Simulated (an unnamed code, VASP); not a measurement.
# EuTiO3: VASP beside the unnamed code, part 3 of 3

One calculation is typed for both programs; each brings its own data sets and cutoff. How far apart do they land? The cell is taken from a series of VASP runs on this material, whose earlier steps may have relaxed, scaled or displaced it; both programs get it as it stands.

VASP 6.6.1 and the unnamed code.

So far: Set-up; the unnamed code: relaxation of cell and atoms, LDA, DFT+U; VASP: relaxation of cell and atoms, LDA, DFT+U.

**3. VASP: relaxation of cell and atoms, LDA, DFT+U (continued)**

Level of this step: LDA, DFT+U (Eu f 6 eV, Ti d 4 eV), spin-polarised from a ferromagnetic start; plane waves and PAW (Eu, Ti_sv, O) (VASP).

Numbers of over 12 decimals in the logs are rounded to 6 here.

Parts of OUTCAR (step 3):

```text
ion  position               nearest neighbor table
   1  0.000  0.000  0.000-   3 2.75   4 2.75   5 2.75   3 2.75   4 2.75   4 2.75   5 2.75   4 2.75
                             3 2.75   5 2.75   3 2.75   5 2.75
   2  0.500  0.500  0.500-   3 1.94   4 1.94   5 1.94   5 1.94   3 1.94   4 1.94
   3  0.500  0.000  0.500-   2 1.94   2 1.94   1 2.75   1 2.75   1 2.75   1 2.75
   4  0.000  0.500  0.500-   2 1.94   2 1.94   1 2.75   1 2.75   1 2.75   1 2.75
   5  0.500  0.500  0.000-   2 1.94   2 1.94   1 2.75   1 2.75   1 2.75   1 2.75

  LATTYP: Found a simple cubic cell.
 ALAT       =     3.8832407521

 Subroutine GETGRP returns: Found 48 space group operations
 (whereof 48 operations were pure point group operations)

The static configuration has the point symmetry O_h .

 Found     20 irreducible k-points:

   k-points           NKPTS =     20   k-points in BZ     NKDIM =     20   number of bands    NBANDS=     37

   dimension x,y,z NGX =    30 NGY =   30 NGZ =   30
   dimension x,y,z NGXF=    60 NGYF=   60 NGZF=   60

   ENCUT  =  520.0 eV  38.22 Ry    6.18 a.u.   7.22  7.22  7.22*2*pi/ulx,y,z

   NELECT =      47.0000    total number of electrons

 k-points in reciprocal lattice and weights: Automatic mesh
   0.00000000  0.00000000  0.00000000       0.005
   0.16666667  0.00000000  0.00000000       0.028
   0.33333333  0.00000000  0.00000000       0.028
   0.50000000  0.00000000  0.00000000       0.014
   0.16666667  0.16666667  0.00000000       0.056
   0.33333333  0.16666667  0.00000000       0.111
   0.50000000  0.16666667  0.00000000       0.056
   0.33333333  0.33333333  0.00000000       0.056
   0.50000000  0.33333333  0.00000000       0.056
[...]
0.50000000  0.50000000  0.33333333       0.028
   0.50000000  0.50000000  0.50000000       0.005

atom =   1  type =  1  l = 3

 onsite density matrix

spin component  1

  0.9797 -0.0000 -0.0029 -0.0000 -0.0000  0.0000 -0.0000
 -0.0000  0.9398 -0.0000 -0.0000  0.0000 -0.0000 -0.0000
 -0.0029 -0.0000  0.9812  0.0000  0.0000 -0.0000  0.0000
 -0.0000 -0.0000  0.0000  0.9774 -0.0000 -0.0000  0.0000
 -0.0000  0.0000  0.0000 -0.0000  0.9812 -0.0000  0.0029
  0.0000 -0.0000 -0.0000 -0.0000 -0.0000  0.9835 -0.0000
 -0.0000 -0.0000  0.0000  0.0000  0.0029 -0.0000  0.9797

spin component  2

  0.0024  0.0000 -0.0015  0.0000 -0.0000 -0.0000  0.0000
  0.0000  0.0015  0.0000  0.0000 -0.0000 -0.0000  0.0000
 -0.0015  0.0000  0.0032  0.0000 -0.0000 -0.0000  0.0000
  0.0000  0.0000  0.0000  0.0013 -0.0000  0.0000 -0.0000
 -0.0000 -0.0000 -0.0000 -0.0000  0.0032  0.0000  0.0015
 -0.0000 -0.0000 -0.0000  0.0000  0.0000  0.0043  0.0000
  0.0000  0.0000  0.0000 -0.0000  0.0015  0.0000  0.0024

 occupancies and eigenvectors

  o =  0.0013  v =  0.0000  0.0000  0.0000  0.0000  0.0000  0.0000  0.0000  0.0028  0.0000  0.0022 -1.0000  0.0010  0.0000 -0.0013      0.0000  0.0000  0.0000  0.0000  0.0000  0.0000  0.0000  0.0000  0.0000  0.0000  0.0000  0.0000  0.0000  0.0000
  o =  0.0013  v =  0.0000  0.0000  0.0000  0.0000  0.0000  0.0000  0.0000  0.7902 -0.0000  0.6121  0.0036  0.0180  0.0000 -0.0233      0.0000  0.0000  0.0000  0.0000  0.0000  0.0000  0.0000  0.0000  0.0000  0.0000  0.0000  0.0000  0.0000  0.0000
  o =  0.0013  v =  0.0000  0.0000  0.0000  0.0000  0.0000  0.0000  0.0000 -0.0233  0.0000 -0.0180  0.0015  0.6121  0.0000 -0.7902      0.0000  0.0000  0.0000  0.0000  0.0000  0.0000  0.0000  0.0000  0.0000  0.0000  0.0000  0.0000  0.0000  0.0000
  o =  0.0015  v =  0.0000  0.0000  0.0000  0.0000  0.0000  0.0000  0.0000 -0.0000 -1.0000 -0.0000 -0.0000  0.0000  0.0000 -0.0000      0.0000  0.0000  0.0000  0.0000  0.0000  0.0000  0.0000  0.0000  0.0000  0.0000  0.0000  0.0000  0.0000  0.0000
  o =  0.0043  v =  0.0000  0.0000  0.0000  0.0000  0.0000  0.0000  0.0000 -0.6121  0.0000  0.7902  0.0000  0.0250 -0.0007  0.0194      0.0000  0.0000  0.0000  0.0000  0.0000  0.0000  0.0000  0.0000  0.0000  0.0000  0.0000  0.0000  0.0000  0.0000
  o =  0.0043  v =  0.0000  0.0000  0.0000  0.0000  0.0000  0.0000  0.0000  0.0194  0.0000 -0.0250 -0.0000  0.7902 -0.0022  0.6121      0.0000  0.0000  0.0000  0.0000  0.0000  0.0000  0.0000  0.0000  0.0000  0.0000  0.0000  0.0000  0.0000  0.0000
  o =  0.0043  v =  0.0000  0.0000  0.0000  0.0000  0.0000  0.0000  0.0000  0.0004 -0.0000 -0.0005 -0.0000 -0.0018 -1.0000 -0.0014      0.0000  0.0000  0.0000  0.0000  0.0000  0.0000  0.0000  0.0000  0.0000  0.0000  0.0000  0.0000  0.0000  0.0000
[...]
o =  0.1048  v =  0.0000  0.0000  0.0000  0.0000  0.0000  0.0000 -0.9162  0.0000  0.4008  0.0000      0.0000  0.0000  0.0000  0.0000  0.0000  0.0000  0.0000  0.0000  0.0000  0.0000
  o =  0.1048  v =  0.0000  0.0000  0.0000  0.0000  0.0000  1.0000  0.0000  0.0000  0.0000  0.0000      0.0000  0.0000  0.0000  0.0000  0.0000  0.0000  0.0000  0.0000  0.0000  0.0000
  o =  0.1195  v =  0.0000  0.1083  0.0000 -0.9941  0.0000  0.0000  0.0000  0.0000  0.0000  0.0000      0.0000  0.0000  0.0000  0.0000  0.0000  0.0000  0.0000  0.0000  0.0000  0.0000
  o =  0.1195  v =  0.0000 -0.9941 -0.0000 -0.1083  0.0000  0.0000  0.0000  0.0000  0.0000  0.0000      0.0000  0.0000  0.0000  0.0000  0.0000  0.0000  0.0000  0.0000  0.0000  0.0000
  o =  0.1195  v =  1.0000  0.0000  0.0000  0.0000  0.0000  0.0000  0.0000  0.0000  0.0000  0.0000      0.0000  0.0000  0.0000  0.0000  0.0000  0.0000  0.0000  0.0000  0.0000  0.0000
  o =  0.2580  v =  0.0000  0.0000  0.0000  0.0000  0.0000  0.0000 -0.0000 -0.1474  0.0000 -0.9891      0.0000  0.0000  0.0000  0.0000  0.0000  0.0000  0.0000  0.0000  0.0000  0.0000
  o =  0.2580  v =  0.0000  0.0000  0.0000  0.0000  0.0000  0.0000  0.0000  0.9891 -0.0000 -0.1474      0.0000  0.0000  0.0000  0.0000  0.0000  0.0000  0.0000  0.0000  0.0000  0.0000
  o =  0.2599  v =  0.0000 -0.0000  0.0291 -0.0000 -0.9996  0.0000  0.0000  0.0000  0.0000  0.0000      0.0000  0.0000  0.0000  0.0000  0.0000  0.0000  0.0000  0.0000  0.0000  0.0000
  o =  0.2599  v =  0.0000 -0.0000  0.9996  0.0000  0.0291  0.0000  0.0000  0.0000  0.0000  0.0000      0.0000  0.0000  0.0000  0.0000  0.0000  0.0000  0.0000  0.0000  0.0000  0.0000

 average (electrostatic) potential at core
       1 -34.1397       2 -76.9236       3 -69.3625       4 -69.3625       5 -69.3625

 E-fermi :   5.8555

 spin component 1
 k-point     1 :       0.0000    0.0000    0.0000
  band No.  band energies     occupation
    ...
     23       5.5209      1.00000
     24       5.6088      1.00000
     25       5.6540      1.00000
     26       5.6540      1.00000
     27       5.6540      1.00000
     28       6.0869      0.00000
     29       6.0869      0.00000
     30       6.0869      0.00000
     31       8.2186      0.00000
     32       8.2186      0.00000
    ...

 k-point     2 :       0.1667    0.0000    0.0000
  band No.  band energies     occupation
    ...
     23       5.4948      1.00000
     24       5.5216      1.00000
     25       5.5361      1.00000
     26       5.5582      1.00000
     27       5.5582      1.00000
     28       6.2427      0.00000
     29       6.7217      0.00000
     30       6.7217      0.00000
     31       8.3879      0.00000
     32       8.7771      0.00000
    ...

 k-point     3 :       0.3333    0.0000    0.0000
  band No.  band energies     occupation
    ...
     23       5.4145      1.00000
     24       5.4235      1.00000
     25       5.4235      1.00000
     26       5.5348      1.00000
     27       5.5348      1.00000
     28       6.4982      0.00000
     29       7.7177      0.00000
     30       7.7177      0.00000
     31       8.4199      0.00000
     32       9.8903      0.00000
    ...

 k-point     4 :       0.5000    0.0000    0.0000
  band No.  band energies     occupation
    ...
     23       5.3752      1.00000
     24       5.3950      1.00000
     25       5.3950      1.00000
     26       5.5308      1.00000
     27       5.5308      1.00000
     28       6.6184      0.00000
     29       8.1816      0.00000
     30       8.1816      0.00000
     31       8.4258      0.00000
     32      10.4889      0.00000
    ...

 k-point     5 :       0.1667    0.1667    0.0000
  band No.  band energies     occupation
    ...
     23       5.4555      1.00000
     24       5.4829      1.00000
     25       5.4952      1.00000
     26       5.5476      1.00000
     27       5.6033      1.00000
     28       6.7248      0.00000
     29       6.8447      0.00000
     30       6.9670      0.00000
     31       8.7436      0.00000
     32       9.3042      0.00000
    ...

 k-point     6 :       0.3333    0.1667    0.0000
  band No.  band energies     occupation
    ...
     23       5.4169      1.00000
     24       5.4209      1.00000
     25       5.4920      1.00000
     26       5.5289      1.00000
     27       5.5381      1.00000
     28       6.9214      0.00000
     29       7.7213      0.00000
     30       7.7335      0.00000
     31       8.8717      0.00000
     32      10.2648      0.00000
    ...

  Total       -0.0010281     -0.0010281     -0.0010281     -0.0000000      0.0000000      0.0000000
  in kB       -0.0281351     -0.0281351     -0.0281351     -0.0000000      0.0000000      0.0000000
  external PRESSURE =      -0.0281351 kB  Pullay stress =       0.0000000 kB

  energy-cutoff  :      520.00
  volume of cell :       58.55
      direct lattice vectors                 reciprocal lattice vectors
     3.883015206  0.000000000 -0.000000000     0.257531827 -0.000000000  0.000000000
     0.000000000  3.883015206  0.000000000    -0.000000000  0.257531827 -0.000000000
    -0.000000000  0.000000000  3.883015206     0.000000000 -0.000000000  0.257531827

 POSITION                                       TOTAL-FORCE (eV/Angst)
 -----------------------------------------------------------------------------------
      0.00000      0.00000      0.00000        -0.000000      0.000000      0.000000
      1.94151      1.94151      1.94151         0.000000     -0.000000      0.000000
      1.94151      0.00000      1.94151        -0.000000     -0.000000      0.000000
      0.00000      1.94151      1.94151         0.000000     -0.000000      0.000000
      1.94151      1.94151      0.00000        -0.000000      0.000000      0.000000
 -----------------------------------------------------------------------------------
    total drift:                                0.000000      0.000000     -0.000000

  FREE ENERGIE OF THE ION-ELECTRON SYSTEM (eV)
  ---------------------------------------------------
  free  energy   TOTEN  =       -50.0638454970 eV

  energy  without entropy=      -50.0638454970  energy(sigma->0) =      -50.06384550

 reached required accuracy - stopping structural energy minimisation

 total charge
# of ion       s       p       d       f       tot
--------------------------------------------------
    1        2.012   5.732   0.247   6.832  14.823
    2        2.248   6.357   1.677   0.000  10.282
    3        1.551   3.488   0.000   0.000   5.039
    4        1.551   3.488   0.000   0.000   5.039
    5        1.551   3.488   0.000   0.000   5.039
--------------------------------------------------
tot          8.913  22.552   1.924   6.832  40.221

 magnetization (x)
# of ion       s       p       d       f       tot
--------------------------------------------------
    1       -0.012  -0.094   0.031   6.797   6.723
    2        0.000   0.001   0.048   0.000   0.048
    3       -0.001  -0.017   0.000   0.000  -0.018
    4       -0.001  -0.017   0.000   0.000  -0.018
    5       -0.001  -0.017   0.000   0.000  -0.018
--------------------------------------------------
tot         -0.013  -0.144   0.079   6.797   6.719

[... 6 further parts left out ...]
```

CONTCAR:

```
EuTiO3
   1.00000000000000
     3.8830152061201142    0.0000000000000000   -0.0000000000000000
     0.0000000000000000    3.8830152061201142    0.0000000000000000
    -0.0000000000000000    0.0000000000000000    3.8830152061201142
  Eu              Ti              O
     1     1     3
Direct
     0.0000000000000000    0.0000000000000000    0.0000000000000000
     0.5000000000000000    0.5000000000000000    0.5000000000000000
     0.5000000000000000    0.0000000000000000    0.5000000000000000
     0.0000000000000000    0.5000000000000000    0.5000000000000000
     0.5000000000000000    0.5000000000000000    0.0000000000000000
```

The cell holds one magnetic atom, so no antiferromagnetic order fits into it. The PAW data sets were made with PBE, a small mismatch for LDA. The run keeps the 48 symmetry operations of its start, so it cannot find a distortion of lower symmetry.

**4. Side by side**

Known differences besides the potentials themselves: U acts on the PAW sphere in VASP and on atomic orbitals in the unnamed code, so only states and trends compare; the two LDA forms differ slightly; both relaxations stop at a tolerance, which leaves soft axes loose, and VASP keeps its plane-wave basis; the cutoff is 420 eV in the unnamed code and 520 eV in VASP; the unnamed code makes its cores anew for this functional, VASP keeps those of its PBE data sets; VASP's log shows a relativistic correction to its local exchange, the unnamed code's none; the unnamed code adds a Pulay correction to the stress that steers its cell, VASP none; site moments are counted in spheres of each program's own size. Total energies have different zeros and are not compared.

Compared:

```
                                         quantity  unnamed  VASP  difference
                                      volume (Å³)   57.61  58.55     -1.61 %
edge a after relaxation, in the typed setting (Å)   3.862  3.883     -0.54 %
                                total moment (μB)    7.00   7.00        0.00
                               moment on Eu1 (μB)    6.80   6.72       +0.08
```

The walks stopped with 0.00 GPa left in the unnamed code and 0.00 GPa in VASP; each walk ends within a tolerance, so the volume difference is uncertain by about these residues over the bulk modulus, most in soft cells.

**5. Summary of results**

| Property | Result |
| --- | --- |
| difference in volume (relaxation of cell and atoms, LDA, DFT+U) | -1.6 % |

The difference in volume is -1.6 % (relaxation of cell and atoms, LDA, DFT+U). How closely two codes agree says nothing of how well the functional describes the real material.

Run times and hardware (cell relaxation, LDA+U, spin-polarised, EuTiO3, 5 atoms, k-mesh 6×6×6), on shared hosts:

| program | cutoff | hardware | wall time |
| --- | --- | --- | --- |
| VASP | 520 eV | 8 MPI ranks of Intel Xeon 6975P-C (Granite Rapids) | not given |
| unnamed code | 420 eV | 4 threads of Arm Neoverse V1 | 13 s |

[Lines on the potential files, build, host, timing and source positions are cut from VASP's logs without a mark.]

[Logs are printed without paths, hosts, clocks, repeated set-up lines and the standing remarks that a program may print on its own settings, such as how far it seeks lower states.]

[Hosts, paths, dates, database ids (printed as entryN), source tags and the programs' standing remarks are cut or masked in the printed files.]
